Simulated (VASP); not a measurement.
# Li2Pt (e600) (P6/mmm) in VASP: notebook, part 2 of 3

VASP 6.6.1. Earlier steps stand in the parts before.

**3. Relaxation of cell and atoms, PBEsol**

This run uses another cell than the first one, of 13.46 Å³/atom, 1.019 times its volume.

INCAR reads:

```
ALGO = Fast ; EDIFF = 1E-6
EDIFFG = -0.002 ; ENCUT = 600
GGA = PS ; IBRION = 2
ISIF = 3 ; ISMEAR = 0
LASPH = T ; LCHARG = F
LREAL = F ; LWAVE = F
NELM = 100 ; NSW = 100
PREC = Accurate ; SIGMA = 0.1
```

KPOINTS reads:

```
k-points
0
Gamma
  12 12 16
```

POSCAR reads:

```
Li2Pt
1.0
    4.1860000000      0.0000000000      0.0000000000
   -2.0930000000      3.6251823402      0.0000000000
    0.0000000000      0.0000000000      2.6610000000
Li Pt
2 1
Direct
    0.3333333333      0.6666666667      0.5000000000
    0.6666666667      0.3333333333      0.5000000000
    0.0000000000      0.0000000000      0.0000000000
```

Potentials or basis: VASP PAW PBE potentials, release 64 (Li_sv, Pt).

Started as:

```console
$ cat potpaw_PBE.64/Li_sv/POTCAR potpaw_PBE.64/Pt/POTCAR > POTCAR
$ mpirun -np 1 vasp_std > vasp.out
```

OUTCAR:

```text
EDIFF = 1E-6
   EDIFFG = -0.002
   ENCUT = 600
   GGA = PS
   IBRION = 2
   ISIF = 3
   ISMEAR = 0
   LASPH = T
   LREAL = F
   NELM = 100
   NSW = 100
   PREC = Accurate

 ion  position               nearest neighbor table
   1  0.333  0.667  0.500-   2 2.42   2 2.42   2 2.42   3 2.76   3 2.76   3 2.76   3 2.76   3 2.76
                             3 2.76
   2  0.667  0.333  0.500-   1 2.42   1 2.42   1 2.42   3 2.76   3 2.76   3 2.76   3 2.76   3 2.76
                             3 2.76
   3  0.000  0.000  0.000-   1 2.76   2 2.76   1 2.76   2 2.76   1 2.76   1 2.76   2 2.76   2 2.76
                             2 2.76   2 2.76   1 2.76   1 2.76

  LATTYP: Found a hexagonal cell.
 ALAT       =     4.1860000000
 C/A-ratio  =     0.6356903966

  Lattice vectors:

 A1 = (   4.1860000000,   0.0000000000,   0.0000000000)
 A2 = (  -2.0930000000,   3.6251823402,   0.0000000000)
 A3 = (   0.0000000000,   0.0000000000,   2.6610000000)

Analysis of symmetry for initial positions (statically):
=====================================================================
 Subroutine PRICEL returns:
 Original cell was already a primitive cell.

 Routine SETGRP: Setting up the symmetry group for a
 hexagonal supercell.

 Subroutine GETGRP returns: Found 24 space group operations
 (whereof 24 operations were pure point group operations)
 out of a pool of 24 trial point group operations.

The static configuration has the point symmetry D_6h.

Analysis of symmetry for dynamics (positions and initial velocities):
=====================================================================
 Subroutine PRICEL returns:
 Original cell was already a primitive cell.

 Routine SETGRP: Setting up the symmetry group for a
 hexagonal supercell.

 Subroutine GETGRP returns: Found 24 space group operations
 (whereof 24 operations were pure point group operations)
 out of a pool of 24 trial point group operations.

The dynamic configuration has the point symmetry D_6h.

 Subroutine INISYM returns: Found 24 space group operations
[... 140 lines left out ...]
--------------------------------------- Ionic step        1  -------------------------------------------

 number of electron      15.9999999 magnetization

 Free energy of the ion-electron system (eV)
  ---------------------------------------------------
  ext. energy  EPLUGINS =         0.00000000
  ---------------------------------------------------
  free energy    TOTEN  =       -12.35542370 eV

  energy without entropy =      -12.35237446  energy(sigma->0) =      -12.35389908

------------------------ aborting loop because EDIFF is reached ----------------------------------------

  FORCE on cell =-STRESS in cart. coord.  units (eV):
  Direction    XX          YY          ZZ          XY          YZ          ZX
  --------------------------------------------------------------------------------------
  -------------------------------------------------------------------------------------
  Total       -0.2692526     -0.2692526     -0.8177842      0.0000000      0.0000000      0.0000000
  in kB      -10.6830815    -10.6830815    -32.4470588      0.0000000      0.0000000      0.0000000
  external PRESSURE =     -17.9377406 kB  Pullay stress =       0.0000000 kB
[... 209 lines left out ...]
--------------------------------------- Ionic step        7  -------------------------------------------

 number of electron      16.0000007 magnetization

 Free energy of the ion-electron system (eV)
  ---------------------------------------------------
  ext. energy  EPLUGINS =         0.00000000
  ---------------------------------------------------
  free energy    TOTEN  =       -12.36142404 eV

  energy without entropy =      -12.35854455  energy(sigma->0) =      -12.35998429

 E-fermi :   5.3282     XC(G=0): -10.3936

 val. band max:        5.3214046450   @ k =   0.2500   0.2500   0.1250
 cond. band min:       5.3332933217   @ k =   0.0000   0.0000   0.4375
 fundamental gap:      0.0118886767
 Fermi energy:         5.3281558497

 k-point     1 :       0.0000    0.0000    0.0000
  band No.  band energies     occupation
      1     -39.7389      2.00000
      2     -39.6202      2.00000
      3      -1.5304      2.00000
      4       0.7253      2.00000
      5       1.8750      2.00000
      6       1.8750      2.00000
      7       4.6580      2.00000
      8       4.6580      2.00000
      9       9.0873      0.00000
     10       9.0873      0.00000
     11      11.7463      0.00000
     12      11.7463      0.00000
[... 331 lines left out ...]
 k-point    24 :       0.3333    0.0000    0.0625
  band No.  band energies     occupation
      1     -39.7119      2.00000
      2     -39.6440      2.00000
      3      -0.9221      2.00000
      4       1.1993      2.00000
      5       2.1061      2.00000
      6       2.5941      2.00000
      7       4.1646      2.00000
      8       4.3374      2.00000
      9       5.3683      0.57048
     10       6.7724      0.00000
     11      12.9275      0.00000
     12      15.7012      0.00000

 [... further k-points ...]
[... 5 lines left out ...]
  --------------------------------------------------------------------------------------
  -------------------------------------------------------------------------------------
  Total       -0.0010590     -0.0010590     -0.0046930      0.0000000      0.0000000     -0.0000000
  in kB       -0.0429162     -0.0429162     -0.1901922      0.0000000      0.0000000     -0.0000000
  external PRESSURE =      -0.0920082 kB  Pullay stress =       0.0000000 kB
[... 18 lines left out ...]
  FREE ENERGIE OF THE ION-ELECTRON SYSTEM (eV)
  ---------------------------------------------------
  free  energy   TOTEN  =       -12.3614240364 eV

  energy  without entropy=      -12.3585445519  energy(sigma->0) =      -12.35998429

 reached required accuracy - stopping structural energy minimisation
```

OSZICAR:

```text
N       E                     dE             d eps       ncg     rms          rms(c)
DAV:   1     0.773063216381E+02    0.77306E+02   -0.81942E+03  4128   0.152E+03
DAV:   2    -0.528301154092E+01   -0.82589E+02   -0.75668E+02  4572   0.287E+02
[... 58 lines left out ...]
   6 F= -.12361410E+02 E0= -.12359967E+02  d E =-.239867E-04
       N       E                     dE             d eps       ncg     rms          rms(c)
DAV:   1    -0.123615968820E+02   -0.18723E-03   -0.37189E-03  4588   0.630E-01    0.778E-02
RMM:   2    -0.123614415205E+02    0.15536E-03   -0.58284E-04  4186   0.189E-01    0.338E-02
RMM:   3    -0.123614270300E+02    0.14490E-04   -0.41842E-05  4582   0.617E-02    0.152E-02
RMM:   4    -0.123614239470E+02    0.30829E-05   -0.13109E-05  4148   0.308E-02    0.330E-03
RMM:   5    -0.123614240364E+02   -0.89341E-07   -0.27531E-06  3242   0.135E-02
   7 F= -.12361424E+02 E0= -.12359984E+02  d E =-.382833E-04
```

CONTCAR:

```text
Li2Pt
   1.00000000000000
     4.1651560293352965    0.0000000000000000    0.0000000000000000
    -2.0825780146676482    3.6071309320892504   -0.0000000000000000
    -0.0000000000000000    0.0000000000000000    2.6313387011447973
  Li              Pt
     2     1
Direct
     0.3333333332999970    0.6666666667000030    0.5000000000000000
     0.6666666667000030    0.3333333332999970    0.5000000000000000
     0.0000000000000000    0.0000000000000000    0.0000000000000000

  0.00000000E+00  0.00000000E+00  0.00000000E+00
  0.00000000E+00  0.00000000E+00  0.00000000E+00
  0.00000000E+00  0.00000000E+00  0.00000000E+00
```

Wall time 3.6 min (1 thread of AMD EPYC 9R45 (Zen 5), shared host); peak memory 0.24 GiB.

Results:

```
Free energy                            : -12.3614 eV
Relaxed volume                         : 13.18 Å³/atom
Relaxed cell                           : a = 4.165 Å, b = 4.165 Å, c = 2.631 Å, α = 90.00°, β = 90.00°, γ = 120.00°
Space group after relaxing (to 0.05 Å) : P6/mmm (No. 191)
Energy gained by relaxing              : 2.0 meV/atom
Ionic steps                            : 7
Pressure after relaxing                : 0.0 GPa
Band gap on the k mesh                 : none (metal or under the smearing width)
```

Step by step:
```csv
step,energy change (eV),largest force (eV/Å),pressure (GPa),volume (Å³)
1,0.0000,0.0000,-1.79,40.38
2,-0.0059,0.0000,0.16,39.51
3,-0.0060,0.0000,-0.06,39.60
4,-0.0060,0.0000,-0.02,39.57
5,-0.0060,0.0000,-0.05,39.55
6,-0.0060,0.0000,0.06,39.50
7,-0.0060,0.0000,-0.01,39.53
```

Final structure:
```
CELL_PARAMETERS angstrom
4.16516 0.00000 0.00000
-2.08258 3.60713 0.00000
0.00000 0.00000 2.63134
ATOMIC_POSITIONS crystal
Li 0.33333 0.66667 0.50000
Li 0.66667 0.33333 0.50000
Pt 0.00000 0.00000 0.00000
```

Caveat: the cutoff is under 1.25 times the usual one of these potentials, so pressure, stress and relaxed cells hold a basis-set (Pulay) error; the PAW data sets were made with another functional, which shifts forces and pressure a little.

[end of part 2 of 3]
